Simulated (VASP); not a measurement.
# NdN (Fm-3m) in VASP: further runs

Runs on NdN. Level: r2SCAN. Tasks: single point.

Everything below comes from runs of VASP 6.6.1. Logs are shortened: lines on timing, memory, paths and dates and some standing lists are left out, and cuts for length are marked.

## (1) The cell of the first run

The structure is cubic, space group Fm-3m (No. 225). The conventional cell has a = 5.100 Å, b = 5.100 Å, c = 5.100 Å, α = 90.00°, β = 90.00°, γ = 90.00°. N (site symmetry m-3m) has 6 Nd at 2.55 Å within 3.4 Å. Within 3.4 Å of Nd (site symmetry m-3m) lie 6 N at 2.55 Å.

## (2) Single point, r2SCAN, collinear spin, ferromagnetic start

POSCAR

```
NdN
1.0
    0.0000000000      5.1000000000      5.1000000000
    2.5500000000      0.0000000000      2.5500000000
    2.5500000000      2.5500000000      0.0000000000
N Nd
2 2
Direct
    0.0000000000      0.0000000000      0.0000000000
    0.5000000000      0.0000000000      0.0000000000
    0.2500000000      0.5000000000      0.5000000000
    0.7500000000      0.5000000000      0.5000000000
```

INCAR.step1

```
SYSTEM = NdN
  PREC = Accurate
  ENCUT = 520
  ISMEAR = -1
  SIGMA = 0.03
  LREAL = .False.
  LASPH = .True.
  NELM = 150
  ISPIN = 2
  MAGMOM = 0 0 3 3
  LMAXMIX = 6
  NBANDS = 31
  GGA = PE
  ALGO = Normal
  EDIFF = 1E-4
  LWAVE = .True.
  LCHARG = .False.
```

INCAR.step2

```
SYSTEM = NdN
  PREC = Accurate
  ENCUT = 520
  EDIFF = 1E-6
  ISMEAR = -1
  SIGMA = 0.03
  LREAL = .False.
  LASPH = .True.
  NELM = 150
  ALGO = Normal
  ISIF = 2
  LWAVE = .False.
  LCHARG = .True.
  ISPIN = 2
  MAGMOM = 0 0 3 3
  LORBIT = 11
  LMAXMIX = 6
  METAGGA = R2SCAN
  LMIXTAU = .True.
  LELF = .True.
  LVHAR = .True.
  NBANDS = 31
  ISTART = 1
```

KPOINTS

```
Automatic mesh
0
Gamma
  3 6 6
  0 0 0
```

Potentials or basis: VASP PAW PBE potentials, release 64 (N, Nd).

Started as:

```
$ cat potpaw_PBE.64/N/POTCAR potpaw_PBE.64/Nd/POTCAR > POTCAR
$ cp INCAR.step1 INCAR
$ mpirun -np 1 vasp_std > vasp.out
$ cp INCAR.step2 INCAR
$ mpirun -np 1 vasp_std > vasp.out
```

OUTCAR:

```text
SYSTEM = NdN
   PREC = Accurate
   ENCUT = 520
   EDIFF = 1E-6
   ISMEAR = -1
   LREAL = .False.
   LASPH = .True.
   NELM = 150
   ISIF = 2
   ISPIN = 2
   LORBIT = 11
   METAGGA = R2SCAN
   ISTART = 1

 ion  position               nearest neighbor table
   1  0.000  0.000  0.000-   4 2.55   3 2.55   4 2.55   3 2.55   4 2.55   3 2.55
   2  0.500  0.000  0.000-   3 2.55   3 2.55   4 2.55   3 2.55   4 2.55   4 2.55
   3  0.250  0.500  0.500-   1 2.55   1 2.55   2 2.55   1 2.55   2 2.55   2 2.55
   4  0.750  0.500  0.500-   2 2.55   1 2.55   2 2.55   1 2.55   2 2.55   1 2.55

  LATTYP: Found a trigonal (rhomboedric) cell.
 ALAT       =     6.2461988441
 COS(alpha) =     0.8333333333

  Lattice vectors:

 A1 = (   2.5500000000,  -2.5500000000,  -5.1000000000)
 A2 = (   5.1000000000,  -2.5500000000,  -2.5500000000)
 A3 = (   2.5500000000,  -5.1000000000,  -2.5500000000)

Analysis of symmetry for initial positions (statically):
=====================================================================
 Subroutine PRICEL returns following result:

  LATTYP: Found a face centered cubic cell.
 ALAT       =     5.1000000000
[... 12 lines left out ...]
 Subroutine GETGRP returns: Found 12 space group operations
 (whereof 12 operations were pure point group operations)
 out of a pool of 12 trial point group operations.

The static configuration has the point symmetry D_3d.

Analysis of symmetry for dynamics (positions and initial velocities):
=====================================================================
 Subroutine PRICEL returns following result:

  LATTYP: Found a face centered cubic cell.
 ALAT       =     5.1000000000
[... 12 lines left out ...]
 Subroutine GETGRP returns: Found 12 space group operations
 (whereof 12 operations were pure point group operations)
 out of a pool of 12 trial point group operations.

The dynamic configuration has the point symmetry D_3d.

Analysis of structural, dynamic, and magnetic symmetry:
=====================================================================
 Subroutine PRICEL returns following result:

  LATTYP: Found a face centered cubic cell.
 ALAT       =     5.1000000000
[... 12 lines left out ...]
 Subroutine GETGRP returns: Found 12 space group operations
 (whereof 12 operations were pure point group operations)
 out of a pool of 12 trial point group operations.

The overall configuration has the point symmetry D_3d.

 Subroutine INISYM returns: Found 12 space group operations
 (whereof 12 operations are pure point group operations),
 and found     2 'primitive' translations

----------------------------------------------------------------------------------------

                                     Primitive cell

  volume of cell :      33.1627

  direct lattice vectors                    reciprocal lattice vectors
     0.000000000  2.550000000  2.550000000    -0.196078431  0.196078431  0.196078431
     2.550000000  0.000000000  2.550000000     0.196078431 -0.196078431  0.196078431
     2.550000000  2.550000000  0.000000000     0.196078431  0.196078431 -0.196078431

  length of vectors
     3.606244584  3.606244584  3.606244584     0.339617805  0.339617805  0.339617805

  position of ions in fractional coordinates (direct lattice)
     0.000000000  0.000000000  0.000000000
     0.500000000  0.500000000  0.500000000

  ion indices of the primitive-cell ions
   primitive index   ion index
                 1           1
                 2           3

----------------------------------------------------------------------------------------

 KPOINTS: Automatic mesh

Automatic generation of k-mesh.
 Grid dimensions read from file:
 generate k-points for:    3    6    6

 Generating k-lattice:

  Cartesian coordinates                     Fractional coordinates (reciprocal lattice)
    -0.032679739  0.032679739  0.032679739     0.333333333  0.000000000  0.000000000
     0.032679739 -0.032679739  0.032679739     0.000000000  0.166666667  0.000000000
     0.032679739  0.032679739 -0.032679739     0.000000000  0.000000000  0.166666667

  Length of vectors
     0.056602968  0.056602968  0.056602968

  Shift w.r.t. Gamma in fractional coordinates (k-lattice)
     0.000000000  0.000000000  0.000000000

 -----------------------------------------------------------------------------
|                                                                             |
|           W    W    AA    RRRRR   N    N  II  N    N   GGGG   !!!           |
|           W    W   A  A   R    R  NN   N  II  NN   N  G    G  !!!           |
|           W    W  A    A  R    R  N N  N  II  N N  N  G       !!!           |
|           W WW W  AAAAAA  RRRRR   N  N N  II  N  N N  G  GGG   !            |
|           WW  WW  A    A  R   R   N   NN  II  N   NN  G    G                |
|           W    W  A    A  R    R  N    N  II  N    N   GGGG   !!!           |
|                                                                             |
|     Your reciprocal lattice and k-lattice belong to different lattice       |
|     classes:                                                                |
|                                                                             |
|        The reciprocal lattice is rhombohedral (trigonal),                   |
|        whereas your k-lattice is body-centered cubic.                       |
|                                                                             |
|     Results are often still useful ...                                      |
|                                                                             |
 -----------------------------------------------------------------------------

 Subroutine IBZKPT returns following result:
 ===========================================

 Found     16 irreducible k-points:

 Following reciprocal coordinates:
            Coordinates               Weight
  0.000000  0.000000  0.000000      1.000000
  0.333333  0.000000  0.000000      2.000000
  0.000000  0.166667  0.000000      6.000000
  0.333333  0.166667  0.000000      6.000000
 -0.333333  0.166667  0.000000      6.000000
  0.000000  0.333333  0.000000      6.000000
[... 8 lines left out ...]
 -0.333333  0.500000  0.166667     12.000000
  0.000000 -0.333333  0.333333      6.000000
   k-points           NKPTS =     16   k-points in BZ     NKDIM =     16   number of bands    NBANDS=     31
   number of dos      NEDOS =    301   number of ions     NIONS =      4
   total plane-waves  NPLWV =  42336
   dimension x,y,z NGX =    54 NGY =   28 NGZ =   28
   dimension x,y,z NGXF=   108 NGYF=   56 NGZF=   56
   ions per type =               2   2
   NGX,Y,Z   is equivalent  to a cutoff of  12.45, 12.91, 12.91 a.u.
   NGXF,Y,Z  is equivalent  to a cutoff of  24.89, 25.82, 25.82 a.u.
 SYSTEM =  NdN
   PREC   = accura    normal or accurate (medium, high low for compatibility)
   ISTART =      1    job   : 0-new  1-cont  2-samecut
   ICHARG =      0    charge: 1-file 2-atom 10-const
   ISPIN  =      2    spin polarized calculation?
   LNONCOLLINEAR =      F non collinear calculations
   LSORBIT =      F    spin-orbit coupling
   LASPH  =      T    aspherical Exc in radial PAW
   ENCUT  =  520.0 eV  38.22 Ry    6.18 a.u.  13.41  6.71  6.71*2*pi/ulx,y,z
   NELM   =    150;   NELMIN=  2; NELMDL=  0     # of ELM steps
   EDIFF  = 0.1E-05   stopping-criterion for ELM
   LREAL  =      F    real-space projection
   EDIFFG = 0.1E-04   stopping-criterion for IOM
   NSW    =      0    number of steps for IOM
   IBRION =     -1    ionic relax: 0-MD 1-quasi-New 2-CG
   NFREE  =      0    steps in history (QN), initial steepest desc. (CG)
   ISIF   =      2    stress and relaxation
   ISYM   =      2    0-nonsym 1-usesym 2-fastsym
   POTIM  = 0.5000    time-step for ionic-motion
   TEBEG  =    0.0;   TEEND  =   0.0 temperature during run
   PSTRESS=    0.0 pullay stress
   NELECT =      38.0000    total number of electrons
   NUPDOWN=      -1.0000    fix difference up-down
   EMIN   =  10.00;   EMAX   =-10.00  energy-range for DOS
   EFERMI =   0.00;   METHOD = LEGACY
   ISMEAR =    -1;   SIGMA  =   0.03  broadening in eV -4-tet -1-fermi 0-gaus
   EFERMI_NEDOS =   21; number of points for ismear=-14 and -15
   IALGO  =     38    algorithm
   IMIX   =      4    mixing-type and parameters
     AMIX     =   0.40;   BMIX     =  1.00
     AMIX_MAG =   1.60;   BMIX_MAG =  1.00
  volume/ion in A,a.u.               =      16.58       111.90
  Fermi-wavevector in a.u.,A,eV,Ry     =   1.359698  2.569457 25.154168  1.848779
  Thomas-Fermi vector in A             =   2.486424
   LORBIT       =     11    0 simple, 1 ext, 2 COOP (PROOUT), +10 PAW based schemes
   METAGGA = R2SCAN    functional components
   LHFCALC =     F    Hartree Fock is set to
   AEXX    =    0.0000 exact exchange contribution
   IVDW    =     0    specifies the selected vdW correction
   LEPSILON=     F    determine dielectric tensor
   LRPA    =     F    only Hartree local field effects (RPA)
 spin polarized calculation
  energy-cutoff  :      520.00
  volume of cell :       66.33
 maximum number of plane-waves:      1807
 NGX is ok and might be reduce to    54
   NGX = 27   NGY = 13   NGZ = 13

 number of electron      37.9999999 magnetization       6.0000011

 Free energy of the ion-electron system (eV)
  ---------------------------------------------------
  ext. energy  EPLUGINS =         0.00000000
  ---------------------------------------------------
  free energy    TOTEN  =       -91.14049433 eV

  energy without entropy =      -91.13930789  energy(sigma->0) =      -91.13990111

 E-fermi :   5.4435     XC(G=0): -11.9477

 val. band max:        5.4432882691   @ k =   0.0000   0.5000   0.0000
 cond. band min:       5.7081465417   @ k =  -0.3333   0.3333   0.0000
 fundamental gap:      0.2648582726
 Fermi energy:         5.4434986462

 spin component 1

 k-point     1 :       0.0000    0.0000    0.0000
  band No.  band energies     occupation
      1     -32.2972      1.00000
      2     -32.1173      1.00000
      3     -14.1892      1.00000
      4     -12.4542      1.00000
      5     -12.4512      1.00000
      6     -12.3381      1.00000
[... 533 lines left out ...]
     30       7.8822      0.00000
     31       9.1280      0.00000
 Fermi energy:         5.4434986462

 spin component 2

 k-point     1 :       0.0000    0.0000    0.0000
  band No.  band energies     occupation
      1     -30.8294      1.00000
      2     -30.6217      1.00000
      3     -13.4092      1.00000
      4     -11.3471      1.00000
      5     -11.3468      1.00000
      6     -11.2310      1.00000
[... 533 lines left out ...]
     30       9.5962      0.00000
     31      10.1729      0.00000

------------------------ aborting loop because EDIFF is reached ----------------------------------------

  FORCE on cell =-STRESS in cart. coord.  units (eV):
  Direction    XX          YY          ZZ          XY          YZ          ZX
  --------------------------------------------------------------------------------------
  -------------------------------------------------------------------------------------
  Total        0.3634972      0.3634972      0.3634972      0.0007863     -0.0007863      0.0007863
  in kB        8.7807394      8.7807394      8.7807394      0.0189938     -0.0189938      0.0189938
  external PRESSURE =       8.7807394 kB  Pullay stress =       0.0000000 kB

 VOLUME and BASIS-vectors are now :
 -----------------------------------------------------------------------------
  energy-cutoff  :      520.00
  volume of cell :       66.33
      direct lattice vectors                 reciprocal lattice vectors
     0.000000000  5.100000000  5.100000000    -0.098039216  0.098039216  0.098039216
     2.550000000  0.000000000  2.550000000     0.196078431 -0.196078431  0.196078431
     2.550000000  2.550000000  0.000000000     0.196078431  0.196078431 -0.196078431

 POSITION                                       TOTAL-FORCE (eV/Angst)
 -----------------------------------------------------------------------------------
      0.00000      0.00000      0.00000         0.000000     -0.000000     -0.000000
      0.00000      2.55000      2.55000         0.000000     -0.000000     -0.000000
      2.55000      2.55000      2.55000        -0.000000     -0.000000     -0.000000
      2.55000      5.10000      5.10000         0.000000      0.000000      0.000000
 -----------------------------------------------------------------------------------
    total drift:                               -0.000000     -0.000000     -0.000000

  FREE ENERGIE OF THE ION-ELECTRON SYSTEM (eV)
  ---------------------------------------------------
  free  energy   TOTEN  =       -91.1404943320 eV

  energy  without entropy=      -91.1393078892  energy(sigma->0) =      -91.13990111

 total charge

# of ion       s       p       d       f       tot
--------------------------------------------------
    1        1.262   2.395   0.000   0.000   3.657
    2        1.262   2.395   0.000   0.000   3.657
    3        2.005   5.376   0.534   3.083  10.998
    4        2.005   5.376   0.534   3.083  10.998
--------------------------------------------------
tot          6.535  15.541   1.067   6.167  29.310

 magnetization (x)

# of ion       s       p       d       f       tot
--------------------------------------------------
    1       -0.009  -0.106   0.000   0.000  -0.115
    2       -0.009  -0.106   0.000   0.000  -0.115
    3       -0.023  -0.238   0.059   2.915   2.713
    4       -0.023  -0.238   0.059   2.915   2.713
--------------------------------------------------
tot         -0.064  -0.688   0.118   5.831   5.197
```

It took 7.4 min on 1 thread of Intel Xeon 6975P-C (Granite Rapids), shared host; peak memory 0.27 GiB.

What came out:

| Item | Value |
| --- | --- |
| Free energy | -91.1405 eV |
| Pressure | 0.9 GPa |
| Band gap on the k mesh | zero (filled and empty bands touch) |
| Net moment | 6.00 μB per cell |
| Site moments | N -0.12; Nd +2.71 μB |
| Valence electrons inside the program's atomic spheres | N 3.66; Nd 11.00 |

Caveat: the magnetic or orbital state may not be the lowest; the PAW data sets were made with another functional, which shifts forces and pressure a little; spin-orbit coupling is left out, which moves the levels of the heavy elements; semilocal functionals describe open f shells poorly, which spoils levels, moments and volumes.

[end of part 1 of 2]

The gap in the log of VASP goes by the Fermi energy; the results here count the filled bands.